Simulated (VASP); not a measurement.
# Moments of FeAs (Westerveldite) at several levels of theory

How much do the magnetic moments of FeAs (Westerveldite) depend on the functional? The starting structure is a measured crystal structure from the Crystallography Open Database. The reference starts from antiferromagnetic moments, in one pattern that fits into this cell.

Program: VASP 6.6.1. Level of theory: Kohn-Sham DFT with plane waves and PAW; PBEsol, LDA, PBE and r2SCAN. Results are calculated unless marked as measured.

The database entry behind the starting cell differs from later determinations by our own check (old inner coordinates), so it need not match the best structure at ambient conditions.

## (1) Starting point

It takes space group Pnma (No. 62, orthorhombic). Conventional cell: a = 5.439 Å, b = 3.373 Å, c = 6.028 Å, α = 90.00°, β = 90.00°, γ = 90.00°. Nearest to As lie 6 Fe at 2.34 to 2.57 Å. Nearest to Fe lie 6 As at 2.34 to 2.57 Å. Farther neighbours are not listed.

Coordinates:

```
As Fe
1.0
     5.43900    0.00000    0.00000
     0.00000    3.37300    0.00000
     0.00000    0.00000    6.02800
As Fe
4 4
Direct
  0.30000 0.75000 0.92000
  0.70000 0.25000 0.08000
  0.20000 0.25000 0.42000
  0.80000 0.75000 0.58000
  0.49000 0.75000 0.31000
  0.51000 0.25000 0.69000
  0.01000 0.25000 0.81000
  0.99000 0.75000 0.19000
```

## (2) Run with PBEsol

PBEsol restores the gradient expansion of exchange and is tuned for the cells of solids.

INCAR

```
SYSTEM = FeAs
PREC = Accurate
ENCUT = 400
EDIFF = 1E-06
NELM = 150
ISMEAR = 1
SIGMA = 0.15
LREAL = .FALSE.
ALGO = Normal
GGA = PS
NBANDS = 38
ISPIN = 2
MAGMOM = 0 0 0 0 3 -3 3 -3
LMAXMIX = 4
LORBIT = 11
LWAVE = .FALSE.
LCHARG = .FALSE.
KPAR = 4
```

POSCAR

```
FeAs
1.0
    5.4390000000      0.0000000000      0.0000000000
    0.0000000000      3.3730000000      0.0000000000
    0.0000000000      0.0000000000      6.0280000000
As Fe
4 4
Direct
    0.3000000000      0.7500000000      0.9200000000
    0.7000000000      0.2500000000      0.0800000000
    0.2000000000      0.2500000000      0.4200000000
    0.8000000000      0.7500000000      0.5800000000
    0.4900000000      0.7500000000      0.3100000000
    0.5100000000      0.2500000000      0.6900000000
    0.0100000000      0.2500000000      0.8100000000
    0.9900000000      0.7500000000      0.1900000000
```

KPOINTS

```
Automatic mesh
0
Gamma
6 10 6
0 0 0
```

Potentials, in the order of the species: As and Fe (PBE family, release 64).

On the command line:

```
> mpirun -np 4 vasp_std
```

Output:

```text
[banner, memory and clock lines left out]
running    4 mpi-ranks, on    1 nodes
 distrk:  each k-point on    1 cores,    4 groups
 distr:  one band on    1 cores,    1 groups

 POSCAR found type information on POSCAR AsFe
 POSCAR found :  2 types and       8 ions
|                                                                             |
|               ----> ADVICE to this user running VASP <----                  |
|                                                                             |
|     You enforced a specific xc type in the INCAR file but a different       |
|     [... a line on the potential file left out ...]
|     I HOPE YOU KNOW WHAT YOU ARE DOING!                                     |
|                                                                             |

 LDA part: xc-table for (Slater+PW92), standard interpolation
 POSCAR, INCAR and KPOINTS ok, starting setup
 FFT: planning ... GRIDC
 FFT: planning ... GRID_SOFT
 FFT: planning ... GRID
 WAVECAR not read
 entering main loop
       N       E                     dE             d eps       ncg     rms          rms(c)
DAV:   1     0.357235849715E+03    0.35724E+03   -0.17890E+04 14592   0.119E+03
DAV:   2    -0.293755285220E+02   -0.38661E+03   -0.36862E+03 14592   0.321E+02
DAV:   3    -0.621284001380E+02   -0.32753E+02   -0.30531E+02 17604   0.107E+02
DAV:   4    -0.636604018692E+02   -0.15320E+01   -0.15112E+01 18736   0.231E+01
DAV:   5    -0.637021199677E+02   -0.41718E-01   -0.41685E-01 18594   0.348E+00    0.270E+01
DAV:   6    -0.699685728084E+02   -0.62665E+01   -0.93078E+01 19904   0.121E+02    0.353E+01
DAV:   7    -0.579965136948E+02    0.11972E+02   -0.42356E+01 16678   0.936E+01    0.599E+00
DAV:   8    -0.583720891220E+02   -0.37558E+00   -0.53127E+00 16738   0.104E+01    0.410E+00
DAV:   9    -0.582473224973E+02    0.12477E+00   -0.39999E-01 20650   0.700E+00    0.114E+00
DAV:  10    -0.582396970813E+02    0.76254E-02   -0.34497E-02 22744   0.138E+00    0.419E-01
DAV:  11    -0.582384900451E+02    0.12070E-02   -0.44298E-03 17352   0.713E-01    0.174E-01
DAV:  12    -0.582384586287E+02    0.31416E-04   -0.23502E-04 18420   0.183E-01    0.678E-02
DAV:  13    -0.582384830184E+02   -0.24390E-04   -0.13909E-04 23318   0.154E-01    0.447E-02
DAV:  14    -0.582384893453E+02   -0.63269E-05   -0.45817E-05 22754   0.681E-02    0.194E-02
DAV:  15    -0.582384923005E+02   -0.29552E-05   -0.10626E-05 18658   0.367E-02    0.160E-02
DAV:  16    -0.582384922432E+02    0.57347E-07   -0.21537E-06 10058   0.151E-02
   1 F= -.58238492E+02 E0= -.58243137E+02  d E =0.139341E-01  mag=     0.0000
```

Elapsed: 2.9 min, on 4 MPI ranks of AMD EPYC 7R43, shared host; peak memory 1.8 GiB; 11 min of CPU time.

Lines that name or quote the potential files are left out of all logs, and their timing lines are given in words.

OUTCAR, selected parts (step 2):

```text
ion  position               nearest neighbor table
   1  0.300  0.750  0.920-   8 2.34   7 2.40   7 2.40   6 2.46   6 2.46   5 2.57   2 2.92   2 2.92

  LATTYP: Found a simple orthorhombic cell.
 ALAT       =     3.3730000000
 B/A-ratio  =     1.6125111177
 C/A-ratio  =     1.7871331159

 Subroutine GETGRP returns: Found  8 space group operations
 (whereof  2 operations were pure point group operations)

The static configuration has the point symmetry S_2 .
 The point group associated with its full space group is D_2h.

 Found     96 irreducible k-points:

   k-points           NKPTS =     96   k-points in BZ     NKDIM =     96   number of bands    NBANDS=     38

   dimension x,y,z NGX =    36 NGY =   24 NGZ =   40
   dimension x,y,z NGXF=    72 NGYF=   48 NGZF=   80

   ENCUT  =  400.0 eV  29.40 Ry    5.42 a.u.   8.87  5.50  9.83*2*pi/ulx,y,z

   NELECT =      52.0000    total number of electrons

 k-points in reciprocal lattice and weights: Automatic mesh
   0.00000000  0.00000000  0.00000000       0.003
   0.16666667  0.00000000  0.00000000       0.006
   0.33333333  0.00000000  0.00000000       0.006
   0.50000000  0.00000000  0.00000000       0.003
   0.00000000  0.10000000  0.00000000       0.006
   0.16666667  0.10000000  0.00000000       0.011
   0.33333333  0.10000000  0.00000000       0.011
   0.50000000  0.10000000  0.00000000       0.006
   0.00000000  0.20000000  0.00000000       0.006
[...]
0.33333333  0.50000000  0.50000000       0.006
   0.50000000  0.50000000  0.50000000       0.003

 average (electrostatic) potential at core
       1 -47.7707       2 -47.7707       3 -47.7707       4 -47.7707       5 -41.9404
       6 -41.9404       7 -41.9404       8 -41.9404

 E-fermi :   6.9359

 spin component 1
 k-point     1 :       0.0000    0.0000    0.0000
  band No.  band energies     occupation
    ...
     23       6.3353      1.00000
     24       6.3938      1.00000
     25       6.4218      1.00001
     26       6.7475      1.03531
     27       6.8115      0.99713
     28       7.3934     -0.00007
     29       8.0342     -0.00000
     30       8.3691     -0.00000
     31       9.6334     -0.00000
     32       9.7860     -0.00000
    ...

 k-point     2 :       0.1667    0.0000    0.0000
  band No.  band energies     occupation
    ...
     23       6.4540      1.00003
     24       6.4941      1.00013
     25       6.6348      1.00782
     26       6.7977      1.01490
     27       6.8610      0.86940
     28       7.3867     -0.00009
     29       8.0504     -0.00000
     30       8.6300     -0.00000
     31       9.2956     -0.00000
     32       9.7538     -0.00000
    ...

 k-point     3 :       0.3333    0.0000    0.0000
  band No.  band energies     occupation
    ...
     22       6.3279      1.00000
     23       6.6286      1.00682
     24       6.6428      1.00926
     25       6.7242      1.03135
     26       6.8560      0.88752
     27       7.3723     -0.00015
     28       7.5266     -0.00000
     29       7.9694     -0.00000
     30       8.6464     -0.00000
     31       9.4167     -0.00000
    ...

 k-point     4 :       0.5000    0.0000    0.0000
  band No.  band energies     occupation
    ...
     22       6.3418      1.00000
     23       6.6732      1.01639
     24       6.6830      1.01918
     25       6.7158      1.02909
     26       6.8612      0.86868
     27       7.3580     -0.00025
     28       7.7760     -0.00000
     29       8.5256     -0.00000
     30       8.5419     -0.00000
     31       8.7908     -0.00000
    ...

 k-point     5 :       0.0000    0.1000    0.0000
  band No.  band energies     occupation
    ...
     23       6.3415      1.00000
     24       6.5058      1.00019
     25       6.6853      1.01986
     26       6.7523      1.03546
     27       6.7702      1.03284
     28       7.4615     -0.00000
     29       8.2384     -0.00000
     30       8.2477     -0.00000
     31       9.0576     -0.00000
     32       9.2302     -0.00000
    ...

 k-point     6 :       0.1667    0.1000    0.0000
  band No.  band energies     occupation
    ...
     23       6.3645      1.00000
     24       6.6427      1.00923
     25       6.6933      1.02229
     26       6.7806      1.02839
     27       6.8555      0.88900
     28       7.4633     -0.00000
     29       8.3026     -0.00000
     30       8.4596     -0.00000
     31       9.0237     -0.00000
     32       9.1972     -0.00000
    ...

  Total       -5.2462307     -7.1056911     -6.7991725      0.0000000      0.0000000      0.0000000
  in kB      -76.0062538   -102.9457126    -98.5049370      0.0000000      0.0000000      0.0000000
  external PRESSURE =     -92.4856344 kB  Pullay stress =       0.0000000 kB

  energy-cutoff  :      400.00
  volume of cell :      110.59
      direct lattice vectors                 reciprocal lattice vectors
     5.439000000  0.000000000  0.000000000     0.183857327  0.000000000  0.000000000
     0.000000000  3.373000000  0.000000000     0.000000000  0.296471983  0.000000000
     0.000000000  0.000000000  6.028000000     0.000000000  0.000000000  0.165892502

 POSITION                                       TOTAL-FORCE (eV/Angst)
 -----------------------------------------------------------------------------------
      1.63170      2.52975      5.54576         0.108171     -0.000000      0.178667
      3.80730      0.84325      0.48224        -0.108171      0.000000     -0.178667
      1.08780      0.84325      2.53176        -0.108171     -0.000000      0.178667
      4.35120      2.52975      3.49624         0.108171     -0.000000     -0.178667
      2.66511      2.52975      1.86868         0.342720      0.000000     -0.707519
      2.77389      0.84325      4.15932        -0.342720      0.000000      0.707519
      0.05439      0.84325      4.88268        -0.342720      0.000000     -0.707519
      5.38461      2.52975      1.14532         0.342720      0.000000      0.707519
 -----------------------------------------------------------------------------------
    total drift:                                0.000000      0.000000     -0.000000

  FREE ENERGIE OF THE ION-ELECTRON SYSTEM (eV)
  ---------------------------------------------------
  free  energy   TOTEN  =       -58.2384922432 eV

  energy  without entropy=      -58.2524263143  energy(sigma->0) =      -58.24313693

 total charge
# of ion       s       p       d       tot
------------------------------------------
    1        1.210   1.495   0.101   2.805
    2        1.210   1.495   0.101   2.805
    3        1.210   1.495   0.101   2.805
    4        1.210   1.495   0.101   2.805
    5        0.385   0.506   6.462   7.353
    6        0.385   0.506   6.462   7.353
    7        0.385   0.506   6.462   7.353
    8        0.385   0.506   6.462   7.353
--------------------------------------------------
tot          6.381   8.003  26.249  40.633

 magnetization (x)
# of ion       s       p       d       tot
------------------------------------------
    1        0.002  -0.007   0.000  -0.005
    2       -0.002   0.007  -0.000   0.005
    3        0.002  -0.007   0.000  -0.005
    4       -0.002   0.007  -0.000   0.005
    5        0.014   0.018   1.233   1.265
    6       -0.014  -0.018  -1.233  -1.265
    7        0.014   0.018   1.233   1.265
    8       -0.014  -0.018  -1.233  -1.265
--------------------------------------------------
tot          0.000   0.000   0.000   0.000

[... 1 further part left out ...]
```

The PAW data sets were made with PBE, which is usual practice but a small mismatch for other functionals. At this level the cell is under a tension of 9.2 GPa, so at these settings it is away from equilibrium.

PBEsol: the moments inside the Fe spheres have a mean size of 1.26 μB, and the cell carries 0.00 μB, with no gap.

## (3) Run with LDA

LDA, the lowest rung, knows the local density alone.

Changes to INCAR since step 2:

```diff
@@ -9,3 +9,3 @@
 ALGO = Normal
-GGA = PS
+GGA = CA
 NBANDS = 38
```

POSCAR is that of step 2.

KPOINTS is that of step 2.

The projector-augmented-wave data sets are As and Fe (LDA family, release 64).

On the command line:

```
> mpirun -np 4 vasp_std
```

Output:

```text
[banner, memory and clock lines left out]
running    4 mpi-ranks, on    1 nodes
[...]
LDA part: xc-table for (Slater(with rela. corr.)+CA(PZ))
 , standard interpolation
 POSCAR, INCAR and KPOINTS ok, starting setup
[...]
entering main loop
       N       E                     dE             d eps       ncg     rms          rms(c)
DAV:   1     0.366342614162E+03    0.36634E+03   -0.17760E+04 14592   0.121E+03
DAV:   2    -0.297268599011E+02   -0.39607E+03   -0.37803E+03 14592   0.327E+02
DAV:   3    -0.638596451728E+02   -0.34133E+02   -0.31710E+02 17960   0.111E+02
DAV:   4    -0.655369155138E+02   -0.16773E+01   -0.16544E+01 19752   0.251E+01
[...]
DAV:  13    -0.609781929425E+02    0.22823E-04   -0.59402E-05 19908   0.602E-02    0.354E-02
DAV:  14    -0.609781852851E+02    0.76574E-05   -0.18891E-05 22728   0.426E-02    0.127E-02
DAV:  15    -0.609781860229E+02   -0.73774E-06   -0.40007E-06 14146   0.228E-02
   1 F= -.60978186E+02 E0= -.60984923E+02  d E =0.202095E-01  mag=    -0.0000
```

Run time: 3.6 min. Hardware: 4 MPI ranks; peak memory 1.6 GiB; 14 min of CPU time.

OUTCAR, selected parts (step 3):

```text
  Total       -9.8921646    -10.7365339    -10.6217225     -0.0000000      0.0000000      0.0000000
  in kB     -143.3155360   -155.5485757   -153.8852126     -0.0000000      0.0000000      0.0000000
  external PRESSURE =    -150.9164414 kB  Pullay stress =       0.0000000 kB

 POSITION                                       TOTAL-FORCE (eV/Angst)
 -----------------------------------------------------------------------------------
      1.63170      2.52975      5.54576        -0.056848     -0.000000      0.170401
      3.80730      0.84325      0.48224         0.056848     -0.000000     -0.170401
      1.08780      0.84325      2.53176         0.056848     -0.000000      0.170401
      4.35120      2.52975      3.49624        -0.056848     -0.000000     -0.170401
      2.66511      2.52975      1.86868         0.365420     -0.000000     -0.711263
      2.77389      0.84325      4.15932        -0.365420     -0.000000      0.711263
      0.05439      0.84325      4.88268        -0.365420      0.000000     -0.711263
      5.38461      2.52975      1.14532         0.365420      0.000000      0.711263
 -----------------------------------------------------------------------------------
    total drift:                                0.000000      0.000000     -0.000000

  FREE ENERGIE OF THE ION-ELECTRON SYSTEM (eV)
  ---------------------------------------------------
  free  energy   TOTEN  =       -60.9781860229 eV

  energy  without entropy=      -60.9983955707  energy(sigma->0) =      -60.98492254

 magnetization (x)
# of ion       s       p       d       tot
------------------------------------------
    1        0.002  -0.005   0.000  -0.004
    2       -0.002   0.005  -0.000   0.004
    3        0.002  -0.005   0.000  -0.004
    4       -0.002   0.005  -0.000   0.004
    5        0.010   0.013   0.949   0.972
    6       -0.010  -0.013  -0.949  -0.972
    7        0.010   0.013   0.949   0.972
    8       -0.010  -0.013  -0.949  -0.972
--------------------------------------------------
tot          0.000   0.000   0.000   0.000

[... 2 parts as in an earlier step ...]

[... 1 further part left out ...]
[key lines of the parts left out:]
E-fermi :   6.9876
```

LDA: the moments inside the Fe spheres have a mean size of 0.97 μB, and the cell carries 0.00 μB, with no gap.

## (4) Run with PBE

PBE, the usual starting point, adds the gradient of the density.

Changes to INCAR since step 3:

```diff
@@ -9,3 +9,3 @@
 ALGO = Normal
-GGA = CA
+GGA = PE
 NBANDS = 38
```

POSCAR is that of step 3.

KPOINTS is that of step 3.

Potentials, in the order of the species: As and Fe (PBE family, release 64).

On the command line:

```
> mpirun -np 4 vasp_std
```

Output:

```text
[banner, memory and clock lines left out]
running    4 mpi-ranks, on    1 nodes
[...]
LDA part: xc-table for (Slater+PW92), standard interpolation
 POSCAR, INCAR and KPOINTS ok, starting setup
[...]
entering main loop
       N       E                     dE             d eps       ncg     rms          rms(c)
DAV:   1     0.361568188836E+03    0.36157E+03   -0.17930E+04 14592   0.119E+03
DAV:   2    -0.239613615832E+02   -0.38553E+03   -0.36760E+03 14592   0.320E+02
DAV:   3    -0.564506866735E+02   -0.32489E+02   -0.30272E+02 17494   0.106E+02
DAV:   4    -0.579633021572E+02   -0.15126E+01   -0.14928E+01 18636   0.229E+01
[...]
DAV:  14    -0.532577686114E+02   -0.11920E-04   -0.72185E-05 22902   0.876E-02    0.231E-02
DAV:  15    -0.532577722812E+02   -0.36697E-05   -0.12965E-05 20774   0.365E-02    0.172E-02
DAV:  16    -0.532577724671E+02   -0.18593E-06   -0.18077E-06  9754   0.154E-02
   1 F= -.53257772E+02 E0= -.53262058E+02  d E =0.128581E-01  mag=    -0.0000
```

Wall time 3.7 min (4 MPI ranks); peak memory 1.9 GiB; 15 min of CPU time.

OUTCAR, selected parts (step 4):

```text
  Total       -0.0213084     -2.4262644     -2.0421160      0.0000000      0.0000000      0.0000000
  in kB       -0.3087108    -35.1511924    -29.5857332      0.0000000      0.0000000      0.0000000
  external PRESSURE =     -21.6818788 kB  Pullay stress =       0.0000000 kB

 POSITION                                       TOTAL-FORCE (eV/Angst)
 -----------------------------------------------------------------------------------
      1.63170      2.52975      5.54576         0.195224      0.000000      0.185386
      3.80730      0.84325      0.48224        -0.195224      0.000000     -0.185386
      1.08780      0.84325      2.53176        -0.195224      0.000000      0.185386
      4.35120      2.52975      3.49624         0.195224     -0.000000     -0.185386
      2.66511      2.52975      1.86868         0.330052     -0.000000     -0.723717
      2.77389      0.84325      4.15932        -0.330052     -0.000000      0.723717
      0.05439      0.84325      4.88268        -0.330052     -0.000000     -0.723717
      5.38461      2.52975      1.14532         0.330052      0.000000      0.723717
 -----------------------------------------------------------------------------------
    total drift:                                0.000000      0.000000     -0.000000

  FREE ENERGIE OF THE ION-ELECTRON SYSTEM (eV)
  ---------------------------------------------------
  free  energy   TOTEN  =       -53.2577724671 eV

  energy  without entropy=      -53.2706305418  energy(sigma->0) =      -53.26205849

 magnetization (x)
# of ion       s       p       d       tot
------------------------------------------
    1        0.002  -0.008   0.000  -0.006
    2       -0.002   0.008  -0.000   0.006
    3        0.002  -0.008   0.000  -0.006
    4       -0.002   0.008  -0.000   0.006
    5        0.015   0.019   1.292   1.326
    6       -0.015  -0.019  -1.292  -1.326
    7        0.015   0.019   1.292   1.326
    8       -0.015  -0.019  -1.292  -1.326
--------------------------------------------------
tot          0.000   0.000   0.000   0.000

[... 2 parts as in an earlier step ...]

[... 1 further part left out ...]
[key lines of the parts left out:]
E-fermi :   7.0938
```

PBE: the moments inside the Fe spheres have a mean size of 1.33 μB, and the cell carries 0.00 μB, with no gap.

[end of part 1 of 2]

[Lines on the potential files, build, host, timing and source positions are cut from VASP's logs without a mark.]

[Logs are printed without paths, hosts, clocks, repeated set-up lines and the standing remarks that a program may print on its own settings, such as how far it seeks lower states.]

[Hosts, paths, dates, database ids (printed as entryN), source tags and the programs' standing remarks are cut or masked in the printed files.]
